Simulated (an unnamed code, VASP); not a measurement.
**AlCo: VASP beside the unnamed code**

Wanted: the spread between two codes on one cell, functional and k mesh. The cell is taken from a series of runs on this material, whose earlier steps may have relaxed, scaled, displaced or heated it; both programs get it as it stands.

Program: the unnamed code. Level of theory: plane waves, with VASP 6.6.1 beside it; LDA. Results are calculated unless marked as measured.

### Step 1. Set-up

Symmetry: R-3m, No. 166, trigonal system. The conventional cell has a = 3.990 Å, b = 3.990 Å, c = 4.816 Å, α = 90.00°, β = 90.00°, γ = 120.00°. Al has 8 Co at 2.41 to 2.44 Å nearest. Nearest to Co lie 8 Al at 2.41 to 2.44 Å. Farther neighbours are not listed.

Structure file:

```xyz
2
Lattice="2.8076 -0.0137 -0.0137 -0.0137 2.8076 -0.0137 -0.0137 -0.0137 2.8076" Properties=species:S:1:pos:R:3 pbc="T T T"
Al    0.0000    0.0000    0.0000
Co    1.3901    1.3901    1.3901
```

### Step 2. VASP: zone-centre phonons, LDA

Second derivatives magnify differences that forces hide, and they need a tight electronic threshold.

Lines of VASP's logs that name or quote its potential files are left out.

INCAR

```
SYSTEM = AlCo
PREC = Accurate
ENCUT = 600
EDIFF = 1E-08
NELM = 120
ISMEAR = 1
SIGMA = 0.2
LREAL = .FALSE.
ALGO = Normal
GGA = CA
NBANDS = 12
LASPH = .TRUE.
LORBIT = 11
LWAVE = .FALSE.
LCHARG = .FALSE.
ISIF = 2
IBRION = 8
GGA_COMPAT = .FALSE.
KPAR = 2
```

POSCAR

```
AlCo
1.0
    2.8076041871     -0.0136633484     -0.0136633484
   -0.0136633484      2.8076041871     -0.0136633484
   -0.0136633484     -0.0136633484      2.8076041871
Al Co
1 1
Direct
    0.0000000000      0.0000000000      0.0000000000
    0.5000000000      0.5000000000      0.5000000000
```

KPOINTS

```
Automatic mesh
0
Gamma
16 16 16
0 0 0
```

PAW data sets: Al and Co (LDA family, release 64).

Launch:

```console
$ mpirun -np 2 vasp_std
```

Numbers of over 12 decimals in the logs are rounded to 6 here.

Output:

```text
[banner, memory and clock lines left out]
running    2 mpi-ranks, on    1 nodes
 distrk:  each k-point on    1 cores,    2 groups
 distr:  one band on    1 cores,    1 groups

 POSCAR found type information on POSCAR AlCo
 POSCAR found :  2 types and       2 ions
 LDA part: xc-table for (Slater(with rela. corr.)+CA(PZ))
 , standard interpolation
 POSCAR, INCAR and KPOINTS ok, starting setup
 FFT: planning ... GRIDC
 FFT: planning ... GRID_SOFT
 FFT: planning ... GRID
 WAVECAR not read
 entering main loop
       N       E                     dE             d eps       ncg     rms          rms(c)
DAV:   1     0.398828927984E+02    0.39883E+02   -0.59150E+03 10168   0.120E+03
DAV:   2    -0.135263788754E+02   -0.53409E+02   -0.49268E+02 10252   0.195E+02
DAV:   3    -0.153324791308E+02   -0.18061E+01   -0.17875E+01 12044   0.425E+01
DAV:   4    -0.153590470730E+02   -0.26568E-01   -0.26558E-01 11144   0.453E+00
DAV:   5    -0.153598441370E+02   -0.79706E-03   -0.79704E-03 12312   0.883E-01    0.127E+01
DAV:   6    -0.177166822104E+02   -0.23568E+01   -0.56946E+01 11208   0.105E+02    0.167E+01
DAV:   7    -0.137580224330E+02    0.39587E+01   -0.26933E+01 11236   0.677E+01    0.198E+00
DAV:   8    -0.137175255238E+02    0.40497E-01   -0.19167E-01 10936   0.357E+00    0.113E+00
DAV:   9    -0.137033304147E+02    0.14195E-01   -0.20084E-02 13596   0.180E+00    0.305E-01
DAV:  10    -0.137028007318E+02    0.52968E-03   -0.42367E-04 11480   0.168E-01    0.136E-01
DAV:  11    -0.137027864043E+02    0.14328E-04   -0.13259E-05 12572   0.308E-02    0.863E-03
DAV:  12    -0.137027852959E+02    0.11084E-05   -0.10036E-06 12620   0.804E-03    0.632E-03
DAV:  13    -0.137027852451E+02    0.50783E-07   -0.15396E-07 11620   0.308E-03    0.117E-03
DAV:  14    -0.137027852443E+02    0.83276E-09   -0.64482E-09  6848   0.101E-03
   1 F= -.13702785E+02 E0= -.13703355E+02  d E =0.171021E-02
 Linear response reoptimize wavefunctions to high precision
DAV:   1    -0.137027852442E+02    0.10698E-09   -0.12407E-09  8164   0.307E-04
DAV:   2    -0.137027852442E+02   -0.48885E-11   -0.12395E-10  5760   0.137E-04
 Linear response DOF=           2
 Linear response progress:
  Degree of freedom:   1/  2
       N       E                     dE             d eps       ncg     rms          rms(c)
RMM:   1    -0.602461227266E-02   -0.60246E-02    0.14808E-03 58662   0.645E-01
RMM:   2    -0.571280843855E-02    0.31180E-03   -0.52368E-05 38480   0.229E-01    0.616E-02
RMM:   3    -0.569200102073E-02    0.20807E-04   -0.11997E-04 42658   0.863E-02    0.299E-02
RMM:   4    -0.576273885007E-02   -0.70738E-04   -0.47493E-05 42435   0.513E-02    0.585E-03
RMM:   5    -0.576741284011E-02   -0.46740E-05   -0.36056E-06 44020   0.130E-02    0.212E-03
RMM:   6    -0.576795021276E-02   -0.53737E-06   -0.16323E-07 40750   0.412E-03    0.128E-03
RMM:   7    -0.576804530384E-02   -0.95091E-07   -0.33017E-08 39719   0.232E-03    0.590E-04
RMM:   8    -0.576815280256E-02   -0.10750E-06   -0.11288E-08 47214   0.681E-04    0.279E-04
RMM:   9    -0.576828708653E-02   -0.13428E-06   -0.88420E-10 48562   0.187E-04    0.213E-05
RMM:  10    -0.576827897801E-02    0.81085E-08   -0.26324E-10 47667   0.460E-05    0.199E-05
 first order change of Fermi-energy  -0.11328E-03
 force on displaced ion       1 direction 1 :  -7.809  -0.346  -0.346
 Linear response progress:
  Degree of freedom:   2/  2
       N       E                     dE             d eps       ncg     rms          rms(c)
RMM:   1    -0.169515720626E+00   -0.16952E+00   -0.10542E-01 39341   0.262E+00
RMM:   2    -0.169231849908E+00    0.28387E-03   -0.28318E-03 39608   0.559E-01    0.163E-01
RMM:   3    -0.169176196684E+00    0.55653E-04   -0.20083E-04 41698   0.117E-01    0.972E-02
RMM:   4    -0.169526652348E+00   -0.35046E-03   -0.19046E-04 44450   0.103E-01    0.696E-03
RMM:   5    -0.169502489555E+00    0.24163E-04   -0.53447E-06 45871   0.231E-02    0.475E-03
RMM:   6    -0.169493348468E+00    0.91411E-05   -0.38042E-07 41291   0.725E-03    0.358E-03
RMM:   7    -0.169473509133E+00    0.19839E-04   -0.90729E-08 39648   0.415E-03    0.260E-04
RMM:   8    -0.169470967785E+00    0.25413E-05   -0.19029E-08 48176   0.111E-03    0.828E-05
RMM:   9    -0.169470646927E+00    0.32086E-06   -0.17001E-09 48476   0.291E-04    0.282E-05
RMM:  10    -0.169470691421E+00   -0.44494E-07   -0.51992E-10 49520   0.801E-05    0.142E-05
RMM:  11    -0.169470707906E+00   -0.16485E-07   -0.42498E-10 48303   0.367E-05    0.161E-06
RMM:  12    -0.169470704607E+00    0.32984E-08   -0.42525E-10 50843   0.215E-05    0.973E-07
 first order change of Fermi-energy  -0.10258E-02
 force on displaced ion       2 direction 1 :  -7.806  -0.349  -0.349
 Linear response finished
```

OUTCAR, selected parts (step 2):

```text
ion  position               nearest neighbor table
   1  0.000  0.000  0.000-   2 2.41   2 2.41   2 2.44   2 2.44   2 2.44   2 2.44   2 2.44   2 2.44

  LATTYP: Found a trigonal (rhomboedric) cell.
 ALAT       =     2.8076706797
 COS(alpha) =    -0.0097089584

 Subroutine GETGRP returns: Found 12 space group operations
 (whereof 12 operations were pure point group operations)

The static configuration has the point symmetry D_3d.

 Found    417 irreducible k-points:

   k-points           NKPTS =    417   k-points in BZ     NKDIM =    417   number of bands    NBANDS=     12

   dimension x,y,z NGX =    24 NGY =   24 NGZ =   24
   dimension x,y,z NGXF=    48 NGYF=   48 NGZF=   48

   ENCUT  =  600.0 eV  44.10 Ry    6.64 a.u.   5.61  5.61  5.61*2*pi/ulx,y,z

   NELECT =      12.0000    total number of electrons

 k-points in reciprocal lattice and weights: Automatic mesh
   0.00000000  0.00000000  0.00000000       0.000
   0.06250000  0.00000000  0.00000000       0.001
   0.12500000  0.00000000  0.00000000       0.001
   0.18750000  0.00000000  0.00000000       0.001
   0.25000000  0.00000000  0.00000000       0.001
   0.31250000  0.00000000  0.00000000       0.001
   0.37500000  0.00000000  0.00000000       0.001
   0.43750000  0.00000000  0.00000000       0.001
   0.50000000  0.00000000  0.00000000       0.001
[...]
-0.43750000  0.50000000  0.43750000       0.001
   0.50000000  0.50000000  0.50000000       0.000

 average (electrostatic) potential at core
       1 -66.8660       2 -77.1491

  Total       -0.3718601     -0.3718601     -0.3718601      0.2080094      0.2080094      0.2080094
  in kB      -26.9223821    -26.9223821    -26.9223821     15.0597188     15.0597188     15.0597188
  external PRESSURE =     -26.9223821 kB  Pullay stress =       0.0000000 kB

  energy-cutoff  :      600.00
  volume of cell :       22.13
      direct lattice vectors                 reciprocal lattice vectors
     2.807604187 -0.013663348 -0.013663348     0.356192516  0.001741906  0.001741906
    -0.013663348  2.807604187 -0.013663348     0.001741906  0.356192516  0.001741906
    -0.013663348 -0.013663348  2.807604187     0.001741906  0.001741906  0.356192516

 POSITION                                       TOTAL-FORCE (eV/Angst)
 -----------------------------------------------------------------------------------
      0.00000      0.00000      0.00000         0.000000     -0.000000      0.000000
      1.39014      1.39014      1.39014        -0.000000      0.000000      0.000000
 -----------------------------------------------------------------------------------
    total drift:                                0.000000     -0.000000     -0.000000

 Eigenvectors and eigenvalues of the dynamical matrix
 ----------------------------------------------------

   1 f  =   10.595922 THz    66.576144 2PiTHz  353.441925 cm-1    43.821194 meV
             X         Y         Z           dx          dy          dz
      0.000000  0.000000  0.000000    -0.478143   -0.478143   -0.478143
      1.390139  1.390139  1.390139     0.323593    0.323593    0.323593

   2 f  =    9.925730 THz    62.365201 2PiTHz  331.086715 cm-1    41.049502 meV
             X         Y         Z           dx          dy          dz
      0.000000  0.000000  0.000000    -0.329552   -0.346696    0.676248
      1.390139  1.390139  1.390139     0.222901    0.234497   -0.457398

   3 f  =    9.925730 THz    62.365201 2PiTHz  331.086715 cm-1    41.049502 meV
             X         Y         Z           dx          dy          dz
      0.000000  0.000000  0.000000     0.590597   -0.580698   -0.009898
      1.390139  1.390139  1.390139    -0.399466    0.392771    0.006695

   4 f/i=    0.001037 THz     0.006514 2PiTHz    0.034581 cm-1     0.004287 meV
             X         Y         Z           dx          dy          dz
      0.000000  0.000000  0.000000     0.323593    0.323593    0.323593
      1.390139  1.390139  1.390139     0.478143    0.478143    0.478143

   5 f/i=    0.001707 THz     0.010724 2PiTHz    0.056933 cm-1     0.007059 meV
             X         Y         Z           dx          dy          dz
      0.000000  0.000000  0.000000    -0.283420   -0.169254    0.452674
      1.390139  1.390139  1.390139    -0.419026   -0.250236    0.669262

   6 f/i=    0.001707 THz     0.010724 2PiTHz    0.056933 cm-1     0.007059 meV
             X         Y         Z           dx          dy          dz
      0.000000  0.000000  0.000000    -0.359070    0.424984   -0.065914
      1.390139  1.390139  1.390139    -0.530873    0.628324   -0.097451

 ELASTIC MODULI CONTR FROM IONIC RELAXATION (kBar)
 Direction    XX          YY          ZZ          XY          YZ          ZX
 --------------------------------------------------------------------------------
 XX           0.0000      0.0000      0.0000      0.0000      0.0000      0.0000
 YY           0.0000      0.0000      0.0000      0.0000      0.0000      0.0000
 ZZ           0.0000      0.0000      0.0000      0.0000      0.0000      0.0000
 XY           0.0000      0.0000      0.0000      0.0000      0.0000      0.0000
 YZ           0.0000      0.0000      0.0000      0.0000      0.0000      0.0000
 ZX           0.0000      0.0000      0.0000      0.0000      0.0000      0.0000
 --------------------------------------------------------------------------------
```

This run has no spin polarisation, so a moment on Co, if there is one, isn't seen.

### Step 3. The unnamed code: zone-centre phonons, LDA

The unnamed code runs on its PAW soft_1 files.

The same cell, functional (in two slightly different forms), mesh and smearing now go to the unnamed code, which takes its cutoff from its data sets.

input.yaml

```yaml
crystal:
  lattice:
    - [2.8076041871, -0.0136633484, -0.0136633484]
    - [-0.0136633484, 2.8076041871, -0.0136633484]
    - [-0.0136633484, -0.0136633484, 2.8076041871]
  atoms:
    - { symbol: Al, position: [0.0, 0.0, 0.0] }
    - { symbol: Co, position: [0.5, 0.5, 0.5] }
kpoints:
  mp_grid: { grid: [16, 16, 16] }
hamiltonian:
  xc: lda
  pseudopotentials: { kind: paw, paw: { folder: soft_1 }, xc_functional: pbe }
scf:
  occupations: { method: methfessel_paxton, width: 0.2 }
output:
  eigenvalues: true
phonons:
  method: dfpt
```

Launch:

```console
$ dft run input.yaml --threads 4 --pin off --max-ram 10240MiB --backend cpu --events-out ev --progress --plain --runs-dir out
```

Output:

```text
Engine: dft, x86_64-unknown-linux-gnu
Pseudopotentials: kind: paw
Pseudopotential: Al, paw, valence charge 3, recommended cutoff 420 eV (normal), soft_1/Al.paw
Pseudopotential: Co, paw, valence charge 17, recommended cutoff 420 eV (normal), soft_1/Co.paw
Functional definition: SPW92
  exchange = slater_x
  correlation = pw_c
Crystal: 2 atoms, lattice volume = 22.130 Å³
Basis set: ecut = 420 eV, 455 PW (Γ), exchange–correlation on 40×40×40 points (8 copies of the dense FFT grid, shifted against one another)
Bands: 14, of which v1, the nominal top of the filled ones, is band 10 counted from 1 (9 counted from 0)
Symmetry: 12 space group operations
k-points: 1098 of 4096 (irreducible under 2 space group operations, time reversal used)
Non-local potential: Al, projectors of the file, l = 0: 2, l = 1: 2, l = 2: 1
Non-local potential: Co, projectors of the file, l = 0: 3, l = 1: 2, l = 2: 3, l = 3: 1
PAW form: soft (Blöchl's): semilocal exchange-correlation on the pseudo side does not see the compensation charge
PAW frozen core: Al, regenerated for the run's functional, and the local potential with it (the file was generated under x = pbe(κ = 0.804, μ = 0.219515), c = pbe(β = 0.066725))
PAW frozen core: Co, regenerated for the run's functional, and the local potential with it (the file was generated under x = pbe(κ = 0.804, μ = 0.219515), c = pbe(β = 0.066725))
PAW one-centre angular grid: Al, 110 points (default); XC on 64 Gauss nodes
PAW one-centre angular grid: Co, 590 points (default); XC on 64 Gauss nodes
Initial density: superposition of atomic densities (chi_scale 0.1, normalization cell, long waves kept (reshape's long-wave potential 0.00 eV rms))
Initial wavefunctions: pseudopotential atomic-orbital guess
Functional: x = slater, c = lda
SCF iter   1: F=—  HF=-5577.250258 eV  |F-HF|=—  |Δ(HF+E_count)|=         —  Δρ=7.24e-2  dr2=1.03e0  ethr=3.10e-3  ⟨swp⟩=4.1  Hψ=69915  notcnv=0
preconditioner: auto → none  [metal: Δε(μ)=0.011 eV  Ē_g=8.821 eV  σ=0.200 eV  W_gap=0.05  n_scr=6 (ndim 8)  ℏωp=27.3 eV  f_vac=0.000  D(μ)=0.91/eV (n_scr^D=6)  sad-step TF]
SCF iter   2: F=—  HF=-5577.212344 eV  |F-HF|=—  |Δ(HF+E_count)|=   3.79e-2  S|Δr|=    0.00e0  Δρ=7.97e-2  dr2=1.24e0  ethr=3.10e-3  ⟨swp⟩=1.0  Hψ=24156  notcnv=0
SCF iter   3: F=—  HF=-5577.003231 eV  |F-HF|=—  |Δ(HF+E_count)|=   2.09e-1  S|Δr|=    0.00e0  Δρ=1.37e-2  dr2=3.56e-2  ethr=3.10e-3  ⟨swp⟩=2.6  Hψ=24017  notcnv=0
SCF iter   4: F=—  HF=-5576.995791 eV  |F-HF|=—  |Δ(HF+E_count)|=   7.44e-3  S|Δr|=    0.00e0  Δρ=4.51e-3  dr2=3.56e-3  ethr=1.78e-4  ⟨swp⟩=1.0  Hψ=23551  notcnv=0  defer=16
SCF iter   5: F=—  HF=-5576.994873 eV  |F-HF|=—  |Δ(HF+E_count)|=   9.18e-4  S|Δr|=    0.00e0  Δρ=5.33e-4  dr2=5.94e-5  ethr=1.78e-5  ⟨swp⟩=1.6  Hψ=17841  notcnv=0  defer=16
SCF iter   6: F=—  HF=-5576.994850 eV  |F-HF|=—  |Δ(HF+E_count)|=   2.34e-5  S|Δr|=    0.00e0  Δρ=4.23e-5  dr2=2.84e-7  ethr=2.97e-7  ⟨swp⟩=2.6  Hψ=24634  notcnv=0  defer=16
SCF iter   7: F=—  HF=-5576.994843 eV  |F-HF|=—  |Δ(HF+E_count)|=   6.46e-6  S|Δr|=    0.00e0  Δρ=5.85e-6  dr2=4.37e-9  ethr=1.42e-9  ⟨swp⟩=2.5  Hψ=24215  notcnv=0  defer=16
SCF iter   8: F=—  HF=-5576.994843 eV  |F-HF|=—  |Δ(HF+E_count)|=   3.20e-9  S|Δr|=    0.00e0  Δρ=6.11e-7  dr2=3.43e-11  ethr=2.18e-11  ⟨swp⟩=2.1  Hψ=25749  notcnv=0  defer=16
SCF iter   9: F=-5576.994843 eV  HF=-5576.994843 eV  |F-HF|=1.82e-12  |Δ(HF+E_count)|=  2.00e-11  S|Δr|=    0.00e0  Δρ=1.15e-7  dr2=1.14e-12  ethr=1.00e-12  ⟨swp⟩=5.2  Hψ=65604  notcnv=0
SCF 1 converged in 9 iterations: F = -5576.994843 eV  dr2 = 1.14e-12
  greatest PAW one-centre occupation: 1.001 electrons in one spin orbital (limit 2), on the Co atom at site 1 (counted from 0), in its partial waves of l = 1
DFPT response loops at Γ: preconditioner auto → Kerker (q_TF=auto, 2.683 Å⁻¹) (partly filled bands, converged f_vac=0.000); β = 1.00, the filter's whole step (`scf.mixing.beta` (0.50) is not read by the response loops under this deck's `scf.mixing.preconditioner`; to damp them name `kerker` or `kerker_dos`, under which they read `scf.mixing.beta`, and type it under 1.00, their step now; both keys bind the ground state too); Broyden in place of MSR1
SCF converged after 9 iterations
Stability not checked: this state was not tested for a lower state beside it, because cold or Methfessel-Paxton smearing, or corrected tetrahedra, fill the levels in a way that the test cannot read (fill_not_monotonic; see scf.lower_state_search)
Free energy (F): -5576.994843 eV
Harris-Foulkes:  -5576.994843 eV  (|F-HF|=1.82e-12)
Internal energy: -5576.996602 eV  (E = F + TS)
E sigma→0 (E₀):  -5576.995283 eV
Entropy (-TS):   0.001758 eV (0.879 meV/atom)
Fermi energy:    14.930911 eV
--- Per-component energies (eV) ---
  E_band       = -273.212477
  E_kinetic    = 324.184452
  E_local      = -3442.298662  (includes V_loc(G=0)·N_el)
  E_nonlocal   = 453.573804
  E_hartree    = 1556.171270
  E_xc         = -132.185145
  E_vxc        = -151.938601  (∫ρ·V_xc dr)
  E_paw        = -1958.864269  (= ΣΔE_a)
  E_vpaw       = -569.075929  (= ΣTr[D̂ρ^β])
  E_aug_tail   = -0.000029  (compensation charges beyond the density's cutoff)
  E_ewald      = -2378.051991
  E_core_change = 0.473968  (= ΣΔE_core)
  E_smearing   = 0.001758  (= −TS)
  E_closure    = -0.000000  (closes the sum)
  Σ components = -5576.994843   (vs F -5576.994843, Δ=0.00e0)
--- Band table (eV; the first three rows and the last of 1098) ---
  k-point 0: bands = [... 6 lower, 11.7137, 14.0309, 14.0773, 14.0773, 21.0183, 21.1025, 21.1025, 23.8865]
  k-point 1: bands = [... 6 lower, 11.7355, 13.9958, 14.0343, 14.0732, 20.3197, 21.1557, 21.2088, 23.8724]
  k-point 2: bands = [... 6 lower, 11.7983, 13.8801, 13.9163, 14.0821, 18.9733, 21.4669, 21.5172, 23.8309]
  k-point 1097: bands = [... 6 lower, 10.8216, 14.6786, 14.6786, 17.2365, 17.2365, 17.4441, 19.3687, 20.5221]
--- Phonons (Γ-DFPT): 2 representative perturbations + reference, on 1098 of 4096 k-points (Σ response iterations 6) ---
  k mesh reduced under 2 symmetry operations, with k and −k counted as one. Each operation leaves every solved perturbation unchanged. A smaller set is not used because it would not reduce the number of displacements times k-points to solve
  ASR residual: 1.589e-5 → 0.000e0 eV/Å²; symmetrization residual: 2.071e-6 eV/Å²
  ASR residual per site (eV/Å²): 7.18e-6 1.59e-5
  Γ frequencies (cm⁻¹): 0.00 0.00 0.00 328.97 328.97 351.18
  non-analytic LO–TO correction: not included (Born effective charges unavailable; polar crystals: no LO–TO splitting at Γ)
```

The job ended after 100 s (4 threads of AMD EPYC (Zen 3), shared host; peak memory 1.3 GiB).

### Step 4. Differences

Known differences besides the potentials themselves: the two LDA forms differ slightly; the data sets hold 20 valence electrons in the unnamed code (on its PAW soft_1 files) and 12 in VASP; the cutoff is 420 eV in the unnamed code and 600 eV in VASP; VASP's log shows a relativistic correction to its local exchange, the unnamed code's none. Total energies have different zeros and are not compared.

The two programs side by side:

| quantity | unnamed code | VASP | difference |
| --- | --- | --- | --- |
| optical mode 1 to 2 (cm⁻¹) | 329.0 | 331.1 | -0.64 % |
| optical mode 3 (cm⁻¹) | 351.2 | 353.4 | -0.64 % |

Modes are paired by rising frequency, not by their patterns, so a pair may set unlike modes beside each other; they are those without the splitting of longitudinal modes.

### Step 5. What came out

| Item | Value |
| --- | --- |
| r.m.s. difference of the optical zone-centre modes, each program's sorted by frequency (zone-centre phonons, LDA) | 2.2 cm⁻¹ |
| difference in optical mode 3 (zone-centre phonons, LDA) | -0.6 % |

What this shows: The r.m.s. difference of the optical zone-centre modes, each program's sorted by frequency is 2.2 cm⁻¹ (zone-centre phonons, LDA). The data sets hold unlike numbers of valence electrons (20 in the unnamed code and 12 in VASP), so part of the differences may come from the potentials. Among the rows given in per cent, the largest difference of the zone-centre phonons, LDA pair is in optical mode 3, -0.6 %. Such differences can come from data sets, numerical settings and the points named under the comparisons, not from the functional's error against experiment.

[Lines on the potential files, build, host, timing and source positions are cut from VASP's logs without a mark.]

[Logs are printed without paths, hosts, clocks, repeated set-up lines and the standing remarks that a program may print on its own settings, such as how far it seeks lower states.]

[Hosts, paths, dates, database ids (printed as entryN), source tags and the programs' standing remarks are cut or masked in the printed files.]

[VASP runs that did not converge can be left out without a line of their own.]
